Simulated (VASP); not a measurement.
# SnBi3 (Fm-3m) in VASP: a series of runs, part 2 of 2

VASP 6.6.1.

**4. Single point, r2SCAN (28.45 Å³/atom)**

This run uses another cell than the first one, of 28.45 Å³/atom.

POSCAR reads:

```
SnBi3
1.0
    0.0000000000      3.8461511846      3.8461511846
    3.8461511846      0.0000000000      3.8461511846
    3.8461511846      3.8461511846      0.0000000000
Sn Bi
1 3
Direct
    0.0000000000      0.0000000000      0.0000000000
    0.2500000000      0.2500000000      0.2500000000
    0.7500000000      0.7500000000      0.7500000000
    0.5000000000      0.5000000000      0.5000000000
```

INCAR.step1 reads:

```
SYSTEM = SnBi3
ALGO = Normal
EDIFF = 1E-4
ENCUT = 520
GGA = PE
ISMEAR = 0
LASPH = .True.
LCHARG = .False.
LREAL = .False.
LWAVE = .True.
NBANDS = 38
NELM = 100
PREC = Accurate
SIGMA = 0.1
```

INCAR.step2 reads:

```
SYSTEM = SnBi3
ALGO = Normal
EDIFF = 1E-6
ENCUT = 520
ISIF = 2
ISMEAR = 0
ISTART = 1
LASPH = .True.
LCHARG = .False.
LMIXTAU = .True.
LREAL = .False.
LWAVE = .False.
METAGGA = R2SCAN
NBANDS = 38
NELM = 100
PREC = Accurate
SIGMA = 0.1
```

KPOINTS reads:

```
k-points
0
Gamma
  10 10 10
  0 0 0
```

Potentials or basis: VASP PAW PBE potentials, release 64 (Sn_d, Bi_d).

Launch:

```console
> cat potpaw_PBE.64/Sn_d/POTCAR potpaw_PBE.64/Bi_d/POTCAR > POTCAR
> cp INCAR.step1 INCAR
> mpirun -np 1 vasp_std > vasp.out
> cp INCAR.step2 INCAR
> mpirun -np 1 vasp_std > vasp.out
```

OUTCAR:

```text
SYSTEM = SnBi3
   EDIFF = 1E-6
   ENCUT = 520
   ISIF = 2
   ISMEAR = 0
   ISTART = 1
   LASPH = .True.
   LREAL = .False.
   METAGGA = R2SCAN
   NELM = 100
   PREC = Accurate

 ion  position               nearest neighbor table
   1  0.000  0.000  0.000-   3 3.33   3 3.33   3 3.33   2 3.33   3 3.33   2 3.33   2 3.33   2 3.33

   2  0.250  0.250  0.250-   1 3.33   1 3.33   1 3.33   1 3.33   4 3.33   4 3.33   4 3.33   4 3.33
                             3 3.85   3 3.85   3 3.85   3 3.85   3 3.85   3 3.85
   3  0.750  0.750  0.750-   4 3.33   4 3.33   4 3.33   1 3.33   4 3.33   1 3.33   1 3.33   1 3.33
                             2 3.85   2 3.85   2 3.85   2 3.85   2 3.85   2 3.85
   4  0.500  0.500  0.500-   2 3.33   2 3.33   2 3.33   2 3.33   3 3.33   3 3.33   3 3.33   3 3.33

  LATTYP: Found a face centered cubic cell.
 ALAT       =     7.6923023692

  Lattice vectors:

 A1 = (   0.0000000000,   3.8461511846,   3.8461511846)
 A2 = (   3.8461511846,   0.0000000000,   3.8461511846)
 A3 = (   3.8461511846,   3.8461511846,   0.0000000000)

Analysis of symmetry for initial positions (statically):
=====================================================================
 Subroutine PRICEL returns:
 Original cell was already a primitive cell.

 Routine SETGRP: Setting up the symmetry group for a
 face centered cubic supercell.

 Subroutine GETGRP returns: Found 48 space group operations
 (whereof 48 operations were pure point group operations)
 out of a pool of 48 trial point group operations.

The static configuration has the point symmetry O_h .

Analysis of symmetry for dynamics (positions and initial velocities):
=====================================================================
 Subroutine PRICEL returns:
 Original cell was already a primitive cell.

 Routine SETGRP: Setting up the symmetry group for a
 face centered cubic supercell.

 Subroutine GETGRP returns: Found 48 space group operations
 (whereof 48 operations were pure point group operations)
 out of a pool of 48 trial point group operations.

The dynamic configuration has the point symmetry O_h .

 Subroutine INISYM returns: Found 48 space group operations
 (whereof 48 operations are pure point group operations),
 and found     1 'primitive' translations

----------------------------------------------------------------------------------------

                                     Primitive cell

  volume of cell :     113.7913

  direct lattice vectors                    reciprocal lattice vectors
     0.000000000  3.846151185  3.846151185    -0.130000090  0.130000090  0.130000090
     3.846151185  0.000000000  3.846151185     0.130000090 -0.130000090  0.130000090
     3.846151185  3.846151185  0.000000000     0.130000090  0.130000090 -0.130000090

  length of vectors
     5.439279168  5.439279168  5.439279168     0.225166761  0.225166761  0.225166761

  position of ions in fractional coordinates (direct lattice)
     0.000000000  0.000000000  0.000000000
     0.250000000  0.250000000  0.250000000
     0.750000000  0.750000000  0.750000000
     0.500000000  0.500000000  0.500000000

  ion indices of the primitive-cell ions
   primitive index   ion index
                 1           1
[... 26 lines left out ...]
 ===========================================

 Found     47 irreducible k-points:

 Following reciprocal coordinates:
            Coordinates               Weight
  0.000000  0.000000  0.000000      1.000000
  0.100000  0.000000  0.000000      8.000000
  0.200000  0.000000  0.000000      8.000000
  0.300000  0.000000  0.000000      8.000000
  0.400000  0.000000  0.000000      8.000000
  0.500000  0.000000  0.000000      4.000000
[... 16 lines left out ...]
  0.300000  0.300000  0.000000      6.000000
  0.400000  0.300000  0.000000     24.000000
 [... further k-points ...]
   k-points           NKPTS =     47   k-points in BZ     NKDIM =     47   number of bands    NBANDS=     38
   number of dos      NEDOS =    301   number of ions     NIONS =      4
   total plane-waves  NPLWV =  64000
   dimension x,y,z NGX =    40 NGY =   40 NGZ =   40
   dimension x,y,z NGXF=    80 NGYF=   80 NGZF=   80
   ions per type =               1   3
   NGX,Y,Z   is equivalent  to a cutoff of  12.23, 12.23, 12.23 a.u.
   NGXF,Y,Z  is equivalent  to a cutoff of  24.45, 24.45, 24.45 a.u.
 SYSTEM =  SnBi3
   PREC   = accura    normal or accurate (medium, high low for compatibility)
   ISTART =      1    job   : 0-new  1-cont  2-samecut
   ICHARG =      0    charge: 1-file 2-atom 10-const
   ISPIN  =      1    spin polarized calculation?
   LNONCOLLINEAR =      F non collinear calculations
   LSORBIT =      F    spin-orbit coupling
   LASPH  =      T    aspherical Exc in radial PAW
   ENCUT  =  520.0 eV  38.22 Ry    6.18 a.u.  10.11 10.11 10.11*2*pi/ulx,y,z
   NELM   =    100;   NELMIN=  2; NELMDL=  0     # of ELM steps
   EDIFF  = 0.1E-05   stopping-criterion for ELM
   LREAL  =      F    real-space projection
   EDIFFG = 0.1E-04   stopping-criterion for IOM
   NSW    =      0    number of steps for IOM
   IBRION =     -1    ionic relax: 0-MD 1-quasi-New 2-CG
   NFREE  =      0    steps in history (QN), initial steepest desc. (CG)
   ISIF   =      2    stress and relaxation
   ISYM   =      2    0-nonsym 1-usesym 2-fastsym
   POTIM  = 0.5000    time-step for ionic-motion
   TEBEG  =    0.0;   TEEND  =   0.0 temperature during run
   PSTRESS=    0.0 pullay stress
   NELECT =      59.0000    total number of electrons
   NUPDOWN=      -1.0000    fix difference up-down
   EMIN   =  10.00;   EMAX   =-10.00  energy-range for DOS
   EFERMI =   0.00;   METHOD = LEGACY
   ISMEAR =     0;   SIGMA  =   0.10  broadening in eV -4-tet -1-fermi 0-gaus
   EFERMI_NEDOS =   21; number of points for ismear=-14 and -15
   IALGO  =     38    algorithm
   IMIX   =      4    mixing-type and parameters
     AMIX     =   0.40;   BMIX     =  1.00
     AMIX_MAG =   1.60;   BMIX_MAG =  1.00
  volume/ion in A,a.u.               =      28.45       191.98
  Fermi-wavevector in a.u.,A,eV,Ry     =   1.315192  2.485352 23.534405  1.729730
  Thomas-Fermi vector in A             =   2.445392
   LORBIT       =      0    0 simple, 1 ext, 2 COOP (PROOUT), +10 PAW based schemes
   METAGGA = R2SCAN    functional components
   LHFCALC =     F    Hartree Fock is set to
   AEXX    =    0.0000 exact exchange contribution
   IVDW    =     0    specifies the selected vdW correction
   LEPSILON=     F    determine dielectric tensor
   LRPA    =     F    only Hartree local field effects (RPA)
 non-spin polarized calculation
 Gauss-broadening in eV      SIGMA  =   0.10
  energy-cutoff  :      520.00
  volume of cell :      113.79
 maximum number of plane-waves:      3119
   NGX = 21   NGY = 21   NGZ = 21

 number of electron      58.9999983 magnetization

 Free energy of the ion-electron system (eV)
  ---------------------------------------------------
  ext. energy  EPLUGINS =         0.00000000
  ---------------------------------------------------
  free energy    TOTEN  =      -199.20416470 eV

  energy without entropy =     -199.18948040  energy(sigma->0) =     -199.19682255

 E-fermi :   8.5686     XC(G=0): -11.4221

 val. band max:        8.5648973600   @ k =   0.3000   0.2000   0.0000
 cond. band min:       8.5762370176   @ k =  -0.2000   0.3000   0.1000
 fundamental gap:      0.0113396576
 Fermi energy:         8.5686005329

 k-point     1 :       0.0000    0.0000    0.0000
  band No.  band energies     occupation
      1     -15.1872      2.00000
      2     -15.1872      2.00000
      3     -15.1872      2.00000
      4     -15.1744      2.00000
      5     -15.1744      2.00000
      6     -15.0661      2.00000
[... 973 lines left out ...]
     37      13.9159      0.00000
     38      16.4848      0.00000

 [... further k-points ...]

------------------------ aborting loop because EDIFF is reached ----------------------------------------

  FORCE on cell =-STRESS in cart. coord.  units (eV):
  Direction    XX          YY          ZZ          XY          YZ          ZX
  --------------------------------------------------------------------------------------
  -------------------------------------------------------------------------------------
  Total        2.6519582      2.6519582      2.6519582     -0.0000000     -0.0000000      0.0000000
  in kB       37.3394756     37.3394756     37.3394756     -0.0000000     -0.0000000      0.0000000
  external PRESSURE =      37.3394756 kB  Pullay stress =       0.0000000 kB

 VOLUME and BASIS-vectors are now :
 -----------------------------------------------------------------------------
  energy-cutoff  :      520.00
  volume of cell :      113.79
      direct lattice vectors                 reciprocal lattice vectors
     0.000000000  3.846151185  3.846151185    -0.130000090  0.130000090  0.130000090
     3.846151185  0.000000000  3.846151185     0.130000090 -0.130000090  0.130000090
     3.846151185  3.846151185  0.000000000     0.130000090  0.130000090 -0.130000090

 POSITION                                       TOTAL-FORCE (eV/Angst)
 -----------------------------------------------------------------------------------
      0.00000      0.00000      0.00000         0.000000     -0.000000     -0.000000
      1.92308      1.92308      1.92308         0.000000      0.000000      0.000000
      5.76923      5.76923      5.76923        -0.000000     -0.000000     -0.000000
      3.84615      3.84615      3.84615         0.000000     -0.000000     -0.000000
 -----------------------------------------------------------------------------------
    total drift:                               -0.000000      0.000000      0.000000

  FREE ENERGIE OF THE ION-ELECTRON SYSTEM (eV)
  ---------------------------------------------------
  free  energy   TOTEN  =      -199.2041646984 eV

  energy  without entropy=     -199.1894804019  energy(sigma->0) =     -199.19682255
```

It took 4.4 min on 1 thread of Intel Xeon 6975P-C (Granite Rapids), shared host; peak memory 0.36 GiB.

Results:

- Free energy: -199.2042 eV
- Pressure: 3.7 GPa
- Band gap on the k mesh: zero (an odd number of electrons rules out a gap without spin polarisation)

Levels at points of the mesh, in eV from the Fermi level:
```tsv
k point	band 27	band 28	band 29	band 30	band 31	band 32	band 33	band 34
(0.00, 0.00, 0.00)	-2.57	-2.35	-2.35	-2.35	-1.50	-1.50	-1.50	4.05
(0.50, 0.00, 0.00)	-3.04	-3.04	-1.02	-0.84	2.14	2.14	2.70	2.70
(0.50, 0.50, 0.00)	-0.16	0.37	1.04	1.04	1.58	1.58	1.96	2.67
```

Caveat: the cell stands under pressure; the PAW data sets were made with another functional, which shifts forces and pressure a little; spin-orbit coupling is left out, which moves the levels of the heavy elements.

**5. Overview**

| cell | gap on the mesh (eV) | pressure (GPa) |
| --- | --- | --- |
| a = 5.321 Å, angles 60.0°, 4 atoms | none | 9.2 |
| a = 5.381 Å, angles 60.0°, 4 atoms | none | 6.2 |
| a = 5.439 Å, angles 60.0°, 4 atoms | none | 3.7 |

Alike in all rows: task single point; level r2SCAN; potentials or basis VASP PAW PBE potentials, release 64 (Sn_d, Bi_d); no spin polarisation; k mesh 10 × 10 × 10; cutoff (eV) 520; smearing gaussian 0.1 eV.

Caveats: the cell stands under pressure; the PAW data sets were made with another functional, which shifts forces and pressure a little; spin-orbit coupling is left out, which moves the levels of the heavy elements.

Absolute energies hang on the potentials; compare differences alone.

The gap in the log of VASP goes by the Fermi energy; the results here count the filled bands.